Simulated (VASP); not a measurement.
# NbRu3 (Pm-3m) in VASP: notebook

Runs on NbRu3. Level: r2SCAN. Tasks: single point.

All numbers are computed with VASP 6.6.1; they aren't measurements. Logs are shortened: lines on timing, memory, paths and dates and some standing lists are left out, and cuts for length are marked.

## 1. The cell of the first run

Symmetry: Pm-3m, No. 221, cubic system. Conventional cell: a = 3.911 Å, b = 3.911 Å, c = 3.911 Å, α = 90.00°, β = 90.00°, γ = 90.00°. Within 3.6 Å of Ru (site symmetry 4/mmm) lie 8 Ru at 2.77 Å and 4 Nb at 2.77 Å. Nb (site symmetry m-3m) has 12 Ru at 2.77 Å within 3.6 Å.

## 2. Single point, r2SCAN (volume scaled by 1.02)

The input, POSCAR:

```
NbRu3
1.0
    3.9108409517      0.0000000000      0.0000000000
    0.0000000000      3.9108409517      0.0000000000
    0.0000000000      0.0000000000      3.9108409517
Ru Nb
3 1
Direct
    0.5000000000      0.0000000000      0.5000000000
    0.5000000000      0.5000000000      0.0000000000
    0.0000000000      0.5000000000      0.5000000000
    0.0000000000      0.0000000000      0.0000000000
```

The input, INCAR.step1:

```
PREC = Accurate
ENCUT = 550
ISMEAR = -1
SIGMA = 0.05
LREAL = F
LASPH = T
NELM = 120
NBANDS = 36
GGA = PE
ALGO = Normal
EDIFF = 1E-5
LWAVE = T
LCHARG = F
GGA_COMPAT = F
```

The input, INCAR.step2:

```
PREC = Accurate
ENCUT = 550
EDIFF = 1E-6
ISMEAR = -1
SIGMA = 0.05
LREAL = F
LASPH = T
NELM = 120
ALGO = Normal
ISIF = 2
LWAVE = F
LCHARG = F
METAGGA = R2SCAN
LMIXTAU = T
NBANDS = 36
ISTART = 1
GGA_COMPAT = F
```

The input, KPOINTS:

```
regular mesh
0
Gamma
  7 7 7
```

Potentials or basis: VASP PAW PBE potentials, release 64 (Ru_pv, Nb_sv).

Run with:

```bash
$ cat potpaw_PBE.64/Ru_pv/POTCAR potpaw_PBE.64/Nb_sv/POTCAR > POTCAR
$ cp INCAR.step1 INCAR
$ mpirun -np 1 vasp_std > vasp.out
$ cp INCAR.step2 INCAR
$ mpirun -np 1 vasp_std > vasp.out
```

OUTCAR:

```text
PREC = Accurate
   ENCUT = 550
   EDIFF = 1E-6
   ISMEAR = -1
   LREAL = F
   LASPH = T
   NELM = 120
   ISIF = 2
   METAGGA = R2SCAN
   ISTART = 1

 ion  position               nearest neighbor table
   1  0.500  0.000  0.500-   2 2.77   3 2.77   4 2.77   2 2.77   4 2.77   2 2.77   3 2.77   2 2.77
                             3 2.77   4 2.77   4 2.77   3 2.77
   2  0.500  0.500  0.000-   1 2.77   3 2.77   4 2.77   1 2.77   3 2.77   1 2.77   4 2.77   1 2.77
                             3 2.77   4 2.77   3 2.77   4 2.77
   3  0.000  0.500  0.500-   1 2.77   2 2.77   4 2.77   2 2.77   4 2.77   1 2.77   4 2.77   4 2.77
                             1 2.77   2 2.77   2 2.77   1 2.77
   4  0.000  0.000  0.000-   1 2.77   2 2.77   3 2.77   1 2.77   3 2.77   2 2.77   3 2.77   3 2.77
                             1 2.77   2 2.77   1 2.77   2 2.77

  LATTYP: Found a simple cubic cell.
 ALAT       =     3.9108409517

  Lattice vectors:

 A1 = (   3.9108409517,   0.0000000000,   0.0000000000)
 A2 = (   0.0000000000,   3.9108409517,   0.0000000000)
 A3 = (   0.0000000000,   0.0000000000,   3.9108409517)

Analysis of symmetry for initial positions (statically):
=====================================================================
 Subroutine PRICEL returns:
 Original cell was already a primitive cell.

 Routine SETGRP: Setting up the symmetry group for a
 simple cubic supercell.

 Subroutine GETGRP returns: Found 48 space group operations
 (whereof 48 operations were pure point group operations)
 out of a pool of 48 trial point group operations.

The static configuration has the point symmetry O_h .

Analysis of symmetry for dynamics (positions and initial velocities):
=====================================================================
 Subroutine PRICEL returns:
 Original cell was already a primitive cell.

 Routine SETGRP: Setting up the symmetry group for a
 simple cubic supercell.

 Subroutine GETGRP returns: Found 48 space group operations
 (whereof 48 operations were pure point group operations)
 out of a pool of 48 trial point group operations.

The dynamic configuration has the point symmetry O_h .

 Subroutine INISYM returns: Found 48 space group operations
 (whereof 48 operations are pure point group operations),
 and found     1 'primitive' translations

----------------------------------------------------------------------------------------

                                     Primitive cell

  volume of cell :      59.8150

  direct lattice vectors                    reciprocal lattice vectors
     3.910840952  0.000000000  0.000000000     0.255699481  0.000000000  0.000000000
     0.000000000  3.910840952  0.000000000     0.000000000  0.255699481  0.000000000
     0.000000000  0.000000000  3.910840952     0.000000000  0.000000000  0.255699481

  length of vectors
     3.910840952  3.910840952  3.910840952     0.255699481  0.255699481  0.255699481

  position of ions in fractional coordinates (direct lattice)
     0.500000000  0.000000000  0.500000000
     0.500000000  0.500000000  0.000000000
     0.000000000  0.500000000  0.500000000
     0.000000000  0.000000000  0.000000000

  ion indices of the primitive-cell ions
   primitive index   ion index
                 1           1
                 2           2
                 3           3
                 4           4

----------------------------------------------------------------------------------------

 KPOINTS: regular mesh

Automatic generation of k-mesh.
 Grid dimensions read from file:
 generate k-points for:    7    7    7

 Generating k-lattice:

  Cartesian coordinates                     Fractional coordinates (reciprocal lattice)
     0.036528497  0.000000000  0.000000000     0.142857143  0.000000000  0.000000000
     0.000000000  0.036528497  0.000000000     0.000000000  0.142857143  0.000000000
     0.000000000  0.000000000  0.036528497     0.000000000  0.000000000  0.142857143

  Length of vectors
     0.036528497  0.036528497  0.036528497

  Shift w.r.t. Gamma in fractional coordinates (k-lattice)
     0.000000000  0.000000000  0.000000000

 Subroutine IBZKPT returns following result:
 ===========================================

 Found     20 irreducible k-points:

 Following reciprocal coordinates:
            Coordinates               Weight
  0.000000  0.000000  0.000000      1.000000
  0.142857  0.000000  0.000000      6.000000
  0.285714  0.000000  0.000000      6.000000
  0.428571  0.000000  0.000000      6.000000
  0.142857  0.142857  0.000000     12.000000
  0.285714  0.142857  0.000000     24.000000
[... 12 lines left out ...]
  0.428571  0.428571  0.285714     24.000000
  0.428571  0.428571  0.428571      8.000000
   k-points           NKPTS =     20   k-points in BZ     NKDIM =     20   number of bands    NBANDS=     36
   number of dos      NEDOS =    301   number of ions     NIONS =      4
   total plane-waves  NPLWV =  27000
   dimension x,y,z NGX =    30 NGY =   30 NGZ =   30
   dimension x,y,z NGXF=    60 NGYF=   60 NGZF=   60
   ions per type =               3   1
   NGX,Y,Z   is equivalent  to a cutoff of  12.75, 12.75, 12.75 a.u.
   NGXF,Y,Z  is equivalent  to a cutoff of  25.51, 25.51, 25.51 a.u.
 SYSTEM =  unknown system
   PREC   = accura    normal or accurate (medium, high low for compatibility)
   ISTART =      1    job   : 0-new  1-cont  2-samecut
   ICHARG =      0    charge: 1-file 2-atom 10-const
   ISPIN  =      1    spin polarized calculation?
   LNONCOLLINEAR =      F non collinear calculations
   LSORBIT =      F    spin-orbit coupling
   LASPH  =      T    aspherical Exc in radial PAW
   ENCUT  =  550.0 eV  40.42 Ry    6.36 a.u.   7.48  7.48  7.48*2*pi/ulx,y,z
   NELM   =    120;   NELMIN=  2; NELMDL=  0     # of ELM steps
   EDIFF  = 0.1E-05   stopping-criterion for ELM
   LREAL  =      F    real-space projection
   EDIFFG = 0.1E-04   stopping-criterion for IOM
   NSW    =      0    number of steps for IOM
   IBRION =     -1    ionic relax: 0-MD 1-quasi-New 2-CG
   NFREE  =      0    steps in history (QN), initial steepest desc. (CG)
   ISIF   =      2    stress and relaxation
   ISYM   =      2    0-nonsym 1-usesym 2-fastsym
   POTIM  = 0.5000    time-step for ionic-motion
   TEBEG  =    0.0;   TEEND  =   0.0 temperature during run
   PSTRESS=    0.0 pullay stress
   NELECT =      55.0000    total number of electrons
   NUPDOWN=      -1.0000    fix difference up-down
   EMIN   =  10.00;   EMAX   =-10.00  energy-range for DOS
   EFERMI =   0.00;   METHOD = LEGACY
   ISMEAR =    -1;   SIGMA  =   0.05  broadening in eV -4-tet -1-fermi 0-gaus
   EFERMI_NEDOS =   21; number of points for ismear=-14 and -15
   IALGO  =     38    algorithm
   IMIX   =      4    mixing-type and parameters
     AMIX     =   0.40;   BMIX     =  1.00
     AMIX_MAG =   1.60;   BMIX_MAG =  1.00
  volume/ion in A,a.u.               =      14.95       100.91
  Fermi-wavevector in a.u.,A,eV,Ry     =   1.591936  3.008323 34.480699  2.534260
  Thomas-Fermi vector in A             =   2.690399
   LORBIT       =      0    0 simple, 1 ext, 2 COOP (PROOUT), +10 PAW based schemes
   METAGGA = R2SCAN    functional components
   LHFCALC =     F    Hartree Fock is set to
   AEXX    =    0.0000 exact exchange contribution
   IVDW    =     0    specifies the selected vdW correction
   LEPSILON=     F    determine dielectric tensor
   LRPA    =     F    only Hartree local field effects (RPA)
 non-spin polarized calculation
  energy-cutoff  :      550.00
  volume of cell :       59.82
 maximum number of plane-waves:      1775
 NGX is ok and might be reduce to    30
   NGX = 15   NGY = 15   NGZ = 15

 number of electron      54.9999980 magnetization

 Free energy of the ion-electron system (eV)
  ---------------------------------------------------
  ext. energy  EPLUGINS =         0.00000000
  ---------------------------------------------------
  free energy    TOTEN  =      -101.74502118 eV

  energy without entropy =     -101.71368862  energy(sigma->0) =     -101.72935490

 E-fermi :  11.7717     XC(G=0): -14.7365

 val. band max:       11.6503512367   @ k =   0.4286   0.1429   0.1429
 cond. band min:      11.7892788553   @ k =   0.1429   0.1429   0.1429
 fundamental gap:      0.1389276186
 Fermi energy:        11.7717470240

 k-point     1 :       0.0000    0.0000    0.0000
  band No.  band energies     occupation
      1     -44.9604      2.00000
      2     -32.3375      2.00000
      3     -32.3375      2.00000
      4     -32.3375      2.00000
      5     -31.9451      2.00000
      6     -31.9451      2.00000
[... 28 lines left out ...]
     35      16.4206      0.00000
     36      16.4206      0.00000

 k-point     2 :       0.1429    0.0000    0.0000
  band No.  band energies     occupation
      1     -44.9607      2.00000
      2     -32.3210      2.00000
      3     -32.3210      2.00000
      4     -32.3099      2.00000
      5     -31.9506      2.00000
      6     -31.9506      2.00000
[... 28 lines left out ...]
     35      16.4014      0.00000
     36      17.8233      0.00000

 k-point     3 :       0.2857    0.0000    0.0000
  band No.  band energies     occupation
      1     -44.9612      2.00000
      2     -32.2787      2.00000
      3     -32.2787      2.00000
      4     -32.2325      2.00000
      5     -31.9695      2.00000
      6     -31.9695      2.00000
[... 28 lines left out ...]
     35      16.3642      0.00000
     36      19.8584      0.00000

 k-point     4 :       0.4286    0.0000    0.0000
  band No.  band energies     occupation
      1     -44.9617      2.00000
      2     -32.2354      2.00000
      3     -32.2354      2.00000
      4     -32.1198      2.00000
      5     -31.9959      2.00000
      6     -31.9959      2.00000
[... 28 lines left out ...]
     35      16.3391      0.00000
     36      21.8502      0.00000

 k-point     5 :       0.1429    0.1429    0.0000
  band No.  band energies     occupation
      1     -44.9608      2.00000
      2     -32.3277      2.00000
      3     -32.3044      2.00000
      4     -32.2646      2.00000
      5     -31.9814      2.00000
      6     -31.9549      2.00000
[... 499 lines left out ...]
 k-point    18 :       0.4286    0.2857    0.2857
  band No.  band energies     occupation
      1     -44.9588      2.00000
      2     -32.4253      2.00000
      3     -32.1998      2.00000
      4     -32.1969      2.00000
      5     -32.1554      2.00000
      6     -31.9637      2.00000
[... 28 lines left out ...]
     35      15.7365      0.00000
     36      18.0101      0.00000

 k-point    19 :       0.4286    0.4286    0.2857
  band No.  band energies     occupation
      1     -44.9577      2.00000
      2     -32.4653      2.00000
      3     -32.2468      2.00000
      4     -32.2051      2.00000
      5     -32.2016      2.00000
      6     -31.9001      2.00000
[... 28 lines left out ...]
     35      15.7470      0.00000
     36      16.8918      0.00000

 k-point    20 :       0.4286    0.4286    0.4286
  band No.  band energies     occupation
      1     -44.9562      2.00000
      2     -32.5212      2.00000
      3     -32.2543      2.00000
      4     -32.2543      2.00000
      5     -32.2541      2.00000
      6     -31.8291      2.00000
[... 28 lines left out ...]
     35      15.8527      0.00000
     36      15.9864      0.00000

------------------------ aborting loop because EDIFF is reached ----------------------------------------

  FORCE on cell =-STRESS in cart. coord.  units (eV):
  Direction    XX          YY          ZZ          XY          YZ          ZX
  --------------------------------------------------------------------------------------
  -------------------------------------------------------------------------------------
  Total       -2.8076855     -2.8076855     -2.8076855      0.0000000      0.0000000      0.0000000
  in kB      -75.2053226    -75.2053226    -75.2053226      0.0000000      0.0000000      0.0000000
  external PRESSURE =     -75.2053226 kB  Pullay stress =       0.0000000 kB

 VOLUME and BASIS-vectors are now :
 -----------------------------------------------------------------------------
  energy-cutoff  :      550.00
  volume of cell :       59.82
      direct lattice vectors                 reciprocal lattice vectors
     3.910840952  0.000000000  0.000000000     0.255699481  0.000000000  0.000000000
     0.000000000  3.910840952  0.000000000     0.000000000  0.255699481  0.000000000
     0.000000000  0.000000000  3.910840952     0.000000000  0.000000000  0.255699481

 POSITION                                       TOTAL-FORCE (eV/Angst)
 -----------------------------------------------------------------------------------
      1.95542      0.00000      1.95542         0.000000      0.000000      0.000000
      1.95542      1.95542      0.00000         0.000000      0.000000      0.000000
      0.00000      1.95542      1.95542         0.000000      0.000000      0.000000
      0.00000      0.00000      0.00000         0.000000      0.000000      0.000000
 -----------------------------------------------------------------------------------
    total drift:                                0.000000      0.000000     -0.000000

  FREE ENERGIE OF THE ION-ELECTRON SYSTEM (eV)
  ---------------------------------------------------
  free  energy   TOTEN  =      -101.7450211808 eV

  energy  without entropy=     -101.7136886169  energy(sigma->0) =     -101.72935490
```

Run time: 2.6 min. Hardware: 1 thread of Intel Xeon 6975P-C, shared host; peak memory 0.19 GiB.

What came out:

* Free energy: -101.7450 eV
* Pressure: -7.5 GPa

Caveat: the PAW data sets were made with another functional, which shifts forces and pressure a little.

## 3. Single point, r2SCAN (volume scaled by 1.06)

The input, POSCAR:

```
NbRu3
1.0
    3.9613089819      0.0000000000      0.0000000000
    0.0000000000      3.9613089819      0.0000000000
    0.0000000000      0.0000000000      3.9613089819
Ru Nb
3 1
Direct
    0.5000000000      0.0000000000      0.5000000000
    0.5000000000      0.5000000000      0.0000000000
    0.0000000000      0.5000000000      0.5000000000
    0.0000000000      0.0000000000      0.0000000000
```

The input, INCAR.step1:

```
SYSTEM = NbRu3
PREC     = Accurate       ! precision mode
ENCUT    = 550            ! plane-wave cutoff, eV
ISMEAR   = -1             ! smearing method
SIGMA    = 0.05           ! smearing width, eV
LREAL    = .FALSE.        ! projectors in reciprocal space
LASPH    = .TRUE.         ! aspherical terms in the spheres
NELM     = 120            ! most SCF steps
NBANDS   = 36             ! bands
GGA      = PE             ! functional
ALGO     = Normal         ! electronic algorithm
EDIFF    = 1E-5           ! SCF threshold, eV
LWAVE    = .TRUE.         ! write WAVECAR
LCHARG   = .FALSE.        ! write CHGCAR
GGA_COMPAT= .FALSE.
```

The input, INCAR.step2:

```
SYSTEM = NbRu3
PREC     = Accurate       ! precision mode
ENCUT    = 550            ! plane-wave cutoff, eV
EDIFF    = 1E-6           ! SCF threshold, eV
ISMEAR   = -1             ! smearing method
SIGMA    = 0.05           ! smearing width, eV
LREAL    = .FALSE.        ! projectors in reciprocal space
LASPH    = .TRUE.         ! aspherical terms in the spheres
NELM     = 120            ! most SCF steps
ALGO     = Normal         ! electronic algorithm
ISIF     = 2              ! what is computed and relaxed
LWAVE    = .FALSE.        ! write WAVECAR
LCHARG   = .FALSE.        ! write CHGCAR
METAGGA  = R2SCAN         ! meta-GGA
LMIXTAU  = .TRUE.       
NBANDS   = 36             ! bands
ISTART   = 1            
GGA_COMPAT= .FALSE.
```

The input, KPOINTS:

```
regular mesh
0
G
  7 7 7
  0 0 0
```

Potentials or basis: VASP PAW PBE potentials, release 64 (Ru_pv, Nb_sv).

Run with:

```bash
$ cat potpaw_PBE.64/Ru_pv/POTCAR potpaw_PBE.64/Nb_sv/POTCAR > POTCAR
$ cp INCAR.step1 INCAR
$ mpirun -np 1 vasp_std > vasp.out
$ cp INCAR.step2 INCAR
$ mpirun -np 1 vasp_std > vasp.out
```

Run time: 2.4 min. Hardware: 1 thread of Intel Xeon 6975P-C, shared host; peak memory 0.2 GiB.

The run converged. Its results:

```
Free energy : -101.5683 eV
Pressure    : -16.4 GPa
```

Levels at points of the mesh, in eV from the Fermi level:
| k point | band 25 | band 26 | band 27 | band 28 | band 29 | band 30 |
| --- | --- | --- | --- | --- | --- | --- |
| (0.00, 0.00, 0.00) | 0.40 | 1.69 | 2.13 | 2.13 | 2.13 | 3.47 |

Caveat: the PAW data sets were made with another functional, which shifts forces and pressure a little.
